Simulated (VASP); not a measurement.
# TaTlO3 (Pm-3m) in VASP: a series of runs, part 2 of 2

VASP 6.6.1. Earlier steps stand in the parts before.

## 5. Relaxation of cell and atoms, PBEsol, target pressure 2 GPa, at which the enthalpy is minimised

This run uses another cell than the first one, of 13.61 Å³/atom, 1.037 times its volume.

File INCAR:

```
ALGO = Normal
EDIFF = 1E-7
EDIFFG = -0.01
ENCUT = 600
GGA = PS
IBRION = 2
ISIF = 3
ISMEAR = 0
LASPH = T
LCHARG = F
LREAL = F
LWAVE = F
NELM = 80
NSW = 80
PREC = Accurate
PSTRESS = 20.0
SIGMA = 0.01
```

File KPOINTS:

```
k-points
0
Gamma
  6 6 6
```

File POSCAR:

```
TaTlO3
1.0
    4.0828480000      0.0000000000      0.0000000000
    0.0000000000      4.0828480000      0.0000000000
    0.0000000000      0.0000000000      4.0828480000
Ta Tl O
1 1 3
Direct
    0.5000000000      0.5000000000      0.5000000000
    0.0000000000      0.0000000000      0.0000000000
    0.5000000000      0.5000000000      0.0000000000
    0.5000000000      0.0000000000      0.5000000000
    0.0000000000      0.5000000000      0.5000000000
```

Potentials or basis: VASP PAW PBE potentials, release 64 (Ta_pv, Tl_d, O).

Run with:

```console
cat potpaw_PBE.64/Ta_pv/POTCAR potpaw_PBE.64/Tl_d/POTCAR potpaw_PBE.64/O/POTCAR > POTCAR
mpirun -np 1 vasp_std > vasp.out
```

OUTCAR:

```text
EDIFF = 1E-7
   EDIFFG = -0.01
   ENCUT = 600
   GGA = PS
   IBRION = 2
   ISIF = 3
   ISMEAR = 0
   LASPH = T
   LREAL = F
   NELM = 80
   NSW = 80
   PREC = Accurate
   PSTRESS = 20.0

 ion  position               nearest neighbor table
   1  0.500  0.500  0.500-   3 2.04   4 2.04   5 2.04   3 2.04   4 2.04   5 2.04   2 3.54   2 3.54
                             2 3.54   2 3.54   2 3.54   2 3.54   2 3.54   2 3.54
   2  0.000  0.000  0.000-   3 2.89   4 2.89   5 2.89   4 2.89   5 2.89   3 2.89   5 2.89   5 2.89
                             3 2.89   4 2.89   4 2.89   3 2.89   1 3.54   1 3.54   1 3.54   1 3.54
   3  0.500  0.500  0.000-   1 2.04   1 2.04   2 2.89   2 2.89   2 2.89   2 2.89
   4  0.500  0.000  0.500-   1 2.04   1 2.04   2 2.89   2 2.89   2 2.89   2 2.89
   5  0.000  0.500  0.500-   1 2.04   1 2.04   2 2.89   2 2.89   2 2.89   2 2.89

  LATTYP: Found a simple cubic cell.
 ALAT       =     4.0828480000

  Lattice vectors:

 A1 = (   4.0828480000,   0.0000000000,   0.0000000000)
 A2 = (   0.0000000000,   4.0828480000,   0.0000000000)
 A3 = (   0.0000000000,   0.0000000000,   4.0828480000)

Analysis of symmetry for initial positions (statically):
=====================================================================
 Subroutine PRICEL returns:
 Original cell was already a primitive cell.

 Routine SETGRP: Setting up the symmetry group for a
 simple cubic supercell.

 Subroutine GETGRP returns: Found 48 space group operations
 (whereof 48 operations were pure point group operations)
 out of a pool of 48 trial point group operations.

The static configuration has the point symmetry O_h .

Analysis of symmetry for dynamics (positions and initial velocities):
=====================================================================
 Subroutine PRICEL returns:
 Original cell was already a primitive cell.

 Routine SETGRP: Setting up the symmetry group for a
 simple cubic supercell.

 Subroutine GETGRP returns: Found 48 space group operations
 (whereof 48 operations were pure point group operations)
 out of a pool of 48 trial point group operations.

The dynamic configuration has the point symmetry O_h .

 Subroutine INISYM returns: Found 48 space group operations
 (whereof 48 operations are pure point group operations),
 and found     1 'primitive' translations

----------------------------------------------------------------------------------------

                                     Primitive cell

  volume of cell :      68.0596

  direct lattice vectors                    reciprocal lattice vectors
     4.082848000  0.000000000  0.000000000     0.244927071  0.000000000  0.000000000
     0.000000000  4.082848000  0.000000000     0.000000000  0.244927071  0.000000000
     0.000000000  0.000000000  4.082848000     0.000000000  0.000000000  0.244927071

  length of vectors
     4.082848000  4.082848000  4.082848000     0.244927071  0.244927071  0.244927071

  position of ions in fractional coordinates (direct lattice)
     0.500000000  0.500000000  0.500000000
     0.000000000  0.000000000  0.000000000
     0.500000000  0.500000000  0.000000000
     0.500000000  0.000000000  0.500000000
     0.000000000  0.500000000  0.500000000

  ion indices of the primitive-cell ions
   primitive index   ion index
                 1           1
                 2           2
                 3           3
                 4           4
                 5           5

----------------------------------------------------------------------------------------

 KPOINTS: k-points

Automatic generation of k-mesh.
 Grid dimensions read from file:
 generate k-points for:    6    6    6

 Generating k-lattice:

  Cartesian coordinates                     Fractional coordinates (reciprocal lattice)
     0.040821178  0.000000000  0.000000000     0.166666667  0.000000000  0.000000000
     0.000000000  0.040821178  0.000000000     0.000000000  0.166666667  0.000000000
     0.000000000  0.000000000  0.040821178     0.000000000  0.000000000  0.166666667

  Length of vectors
     0.040821178  0.040821178  0.040821178

  Shift w.r.t. Gamma in fractional coordinates (k-lattice)
     0.000000000  0.000000000  0.000000000

 Subroutine IBZKPT returns following result:
 ===========================================

 Found     20 irreducible k-points:

 Following reciprocal coordinates:
            Coordinates               Weight
  0.000000  0.000000  0.000000      1.000000
  0.166667  0.000000  0.000000      6.000000
  0.333333  0.000000  0.000000      6.000000
  0.500000  0.000000  0.000000      3.000000
  0.166667  0.166667  0.000000     12.000000
  0.333333  0.166667  0.000000     24.000000
[... 12 lines left out ...]
  0.500000  0.500000  0.333333      6.000000
  0.500000  0.500000  0.500000      1.000000
   k-points           NKPTS =     20   k-points in BZ     NKDIM =     20   number of bands    NBANDS=     25
   number of dos      NEDOS =    301   number of ions     NIONS =      5
   total plane-waves  NPLWV =  46656
   dimension x,y,z NGX =    36 NGY =   36 NGZ =   36
   dimension x,y,z NGXF=    72 NGYF=   72 NGZF=   72
   ions per type =               1   1   3
   NGX,Y,Z   is equivalent  to a cutoff of  14.66, 14.66, 14.66 a.u.
   NGXF,Y,Z  is equivalent  to a cutoff of  29.32, 29.32, 29.32 a.u.
 SYSTEM =  unknown system
   PREC   = accura    normal or accurate (medium, high low for compatibility)
   ISTART =      0    job   : 0-new  1-cont  2-samecut
   ICHARG =      2    charge: 1-file 2-atom 10-const
   ISPIN  =      1    spin polarized calculation?
   LNONCOLLINEAR =      F non collinear calculations
   LSORBIT =      F    spin-orbit coupling
   LASPH  =      T    aspherical Exc in radial PAW
   ENCUT  =  600.0 eV  44.10 Ry    6.64 a.u.   8.15  8.15  8.15*2*pi/ulx,y,z
   NELM   =     80;   NELMIN=  2; NELMDL= -5     # of ELM steps
   EDIFF  = 0.1E-06   stopping-criterion for ELM
   LREAL  =      F    real-space projection
   EDIFFG = -.1E-01   stopping-criterion for IOM
   NSW    =     80    number of steps for IOM
   IBRION =      2    ionic relax: 0-MD 1-quasi-New 2-CG
   NFREE  =      1    steps in history (QN), initial steepest desc. (CG)
   ISIF   =      3    stress and relaxation
   ISYM   =      2    0-nonsym 1-usesym 2-fastsym
   POTIM  = 0.5000    time-step for ionic-motion
   TEBEG  =    0.0;   TEEND  =   0.0 temperature during run
   PSTRESS=   20.0 pullay stress
   NELECT =      42.0000    total number of electrons
   NUPDOWN=      -1.0000    fix difference up-down
   EMIN   =  10.00;   EMAX   =-10.00  energy-range for DOS
   EFERMI =   0.00;   METHOD = LEGACY
   ISMEAR =     0;   SIGMA  =   0.01  broadening in eV -4-tet -1-fermi 0-gaus
   EFERMI_NEDOS =   21; number of points for ismear=-14 and -15
   IALGO  =     38    algorithm
   IMIX   =      4    mixing-type and parameters
     AMIX     =   0.40;   BMIX     =  1.00
     AMIX_MAG =   1.60;   BMIX_MAG =  1.00
  volume/ion in A,a.u.               =      13.61        91.86
  Fermi-wavevector in a.u.,A,eV,Ry     =   1.393782  2.633865 26.431046  1.942627
  Thomas-Fermi vector in A             =   2.517394
   LORBIT       =      0    0 simple, 1 ext, 2 COOP (PROOUT), +10 PAW based schemes
   GGA     = PS    functional components
   LHFCALC =     F    Hartree Fock is set to
   AEXX    =    0.0000 exact exchange contribution
   IVDW    =     0    specifies the selected vdW correction
   LEPSILON=     F    determine dielectric tensor
   LRPA    =     F    only Hartree local field effects (RPA)
 conjugate gradient relaxation of ions
 non-spin polarized calculation
 Gauss-broadening in eV      SIGMA  =   0.01
  energy-cutoff  :      600.00
  volume of cell :       68.06
 maximum number of plane-waves:      2301
 NGX is ok and might be reduce to    36
   NGX = 17   NGY = 17   NGZ = 17

--------------------------------------- Ionic step        1  -------------------------------------------

 number of electron      41.9999990 magnetization

 Free energy of the ion-electron system (eV)
  ---------------------------------------------------
  ext. energy  EPLUGINS =         0.00000000
  ---------------------------------------------------
  free energy    TOTEN  =       -41.83070928 eV

  energy without entropy =      -41.83070928  energy(sigma->0) =      -41.83070928

------------------------ aborting loop because EDIFF is reached ----------------------------------------

  FORCE on cell =-STRESS in cart. coord.  units (eV):
  Direction    XX          YY          ZZ          XY          YZ          ZX
  --------------------------------------------------------------------------------------
  -------------------------------------------------------------------------------------
  Total       -2.8313179     -2.8313179     -2.8313179      0.0000000     -0.0000000      0.0000000
  in kB      -66.6514468    -66.6514468    -66.6514468      0.0000000     -0.0000000      0.0000000
  external PRESSURE =     -86.6514468 kB  Pullay stress =      20.0000000 kB
[... 108 lines left out ...]
  enthalpy is  TOTEN    =       -41.0647801666 eV   P V=        0.8131277192

--------------------------------------- Ionic step        4  -------------------------------------------

 number of electron      41.9999997 magnetization

 Free energy of the ion-electron system (eV)
  ---------------------------------------------------
  ext. energy  EPLUGINS =         0.00000000
  ---------------------------------------------------
  free energy    TOTEN  =       -41.87721199 eV

  energy without entropy =      -41.87721199  energy(sigma->0) =      -41.87721199

 E-fermi :   5.4317     XC(G=0): -11.7577

 val. band max:        5.3614586907   @ k =   0.5000   0.0000   0.0000
 cond. band min:       5.9269962383   @ k =   0.5000   0.0000   0.0000
 fundamental gap:      0.5655375476
 Fermi energy:         5.4317347705

 k-point     1 :       0.0000    0.0000    0.0000
  band No.  band energies     occupation
      1     -30.3772      2.00000
      2     -30.3772      2.00000
      3     -30.3772      2.00000
      4     -13.8526      2.00000
      5     -12.9498      2.00000
      6     -12.9498      2.00000
[... 581 lines left out ...]
  FREE ENERGIE OF THE ION-ELECTRON SYSTEM (eV)
  ---------------------------------------------------
  free  energy   TOTEN  =       -41.8772119927 eV

  energy  without entropy=      -41.8772119927  energy(sigma->0) =      -41.87721199

  enthalpy is  TOTEN    =       -41.0648026583 eV   P V=        0.8124093345

 reached required accuracy - stopping structural energy minimisation
```

It took 95 s on 1 thread of Intel Xeon Platinum 8488C (Sapphire Rapids), shared host; peak memory 0.24 GiB.

What came out:

- Free energy: -41.8772 eV
- Relaxed volume: 13.02 Å³/atom
- Relaxed cell: a = 4.022 Å, b = 4.022 Å, c = 4.022 Å, α = 90.00°, β = 90.00°, γ = 90.00°
- Space group after relaxing (to 0.05 Å): Pm-3m (No. 221)
- Energy change on relaxing (the enthalpy is what falls): -9.3 meV/atom
- Ionic steps: 4
- Pressure after relaxing: 2.0 GPa
- Band gap on the k mesh: 0.57 eV, direct

The path:
| step | energy change (eV) | largest force (eV/Å) | pressure (GPa) | volume (Å³) |
| --- | --- | --- | --- | --- |
| 1 | 0.0000 | 0.0000 | -6.67 | 68.06 |
| 2 | 0.1919 | 0.0000 | 17.89 | 61.06 |
| 3 | -0.0472 | 0.0000 | 1.84 | 65.14 |
| 4 | -0.0465 | 0.0000 | 2.03 | 65.08 |

Final structure:
```cif
data_structure
_symmetry_space_group_name_H-M 'P 1'
_symmetry_Int_Tables_number 1
_cell_length_a 4.0224
_cell_length_b 4.0224
_cell_length_c 4.0224
_cell_angle_alpha 90.000
_cell_angle_beta 90.000
_cell_angle_gamma 90.000
_cell_volume 65.08
loop_
_atom_site_label
_atom_site_type_symbol
_atom_site_fract_x
_atom_site_fract_y
_atom_site_fract_z
_atom_site_occupancy
Ta1 Ta 0.50000 0.50000 0.50000 1
Tl1 Tl 0.00000 0.00000 0.00000 1
O1 O 0.50000 0.50000 0.00000 1
O2 O 0.50000 0.00000 0.50000 1
O3 O 0.00000 0.50000 0.50000 1
```

Levels at points of the mesh, in eV from the valence-band top:
| k point | band 17 | band 18 | band 19 | band 20 | band 21 | band 22 | band 23 | band 24 | band 25 |
| --- | --- | --- | --- | --- | --- | --- | --- | --- | --- |
| (0.00, 0.00, 0.00) | -2.72 | -2.72 | -2.44 | -2.44 | -2.44 | 0.60 | 0.60 | 0.60 | 4.89 |
| (0.50, 0.00, 0.00) | -3.69 | -2.74 | -2.35 | -2.35 | 0.00 | 0.57 | 3.04 | 3.18 | 3.18 |
| (0.50, 0.50, 0.00) | -3.86 | -3.86 | -3.33 | -1.59 | -0.91 | 3.26 | 3.26 | 4.61 | 5.11 |
| (0.50, 0.50, 0.50) | -6.54 | -3.35 | -1.66 | -1.66 | -1.66 | 4.50 | 4.50 | 4.50 | 6.81 |

Caveat: the cell is relaxed towards a set pressure, so the enthalpy falls and the energy may rise; the PAW data sets were made with another functional, which shifts forces and pressure a little; spin-orbit coupling is left out, which moves the levels of the heavy elements. As with any semilocal functional, this PBEsol gap is likely too small.

## 6. Overview

```csv
task,cell,cutoff (eV),gap on the mesh (eV),pressure (GPa)
single point,"a = 4.034 Å, 5 atoms",520,0.58,0.4
relaxation of cell and atoms,"relaxed to -2 GPa from a = 4.083 Å, 5 atoms",600,0.61,-2.0
relaxation of cell and atoms,"relaxed from a = 4.083 Å, 5 atoms",600,0.59,-0.1
relaxation of cell and atoms,"relaxed to 2 GPa from a = 4.083 Å, 5 atoms",600,0.57,2.0
```

Alike in all rows: level PBEsol; potentials or basis VASP PAW PBE potentials, release 64 (Ta_pv, Tl_d, O); no spin polarisation; k mesh 6 × 6 × 6; smearing gaussian 0.01 eV.

Caveats: the PAW data sets were made with another functional, which shifts forces and pressure a little; spin-orbit coupling is left out, which moves the levels of the heavy elements; the cell is relaxed towards a set pressure, so the enthalpy falls and the energy may rise (some runs).

Total energies depend on the potentials used, so only differences within one code and one set of settings carry meaning.
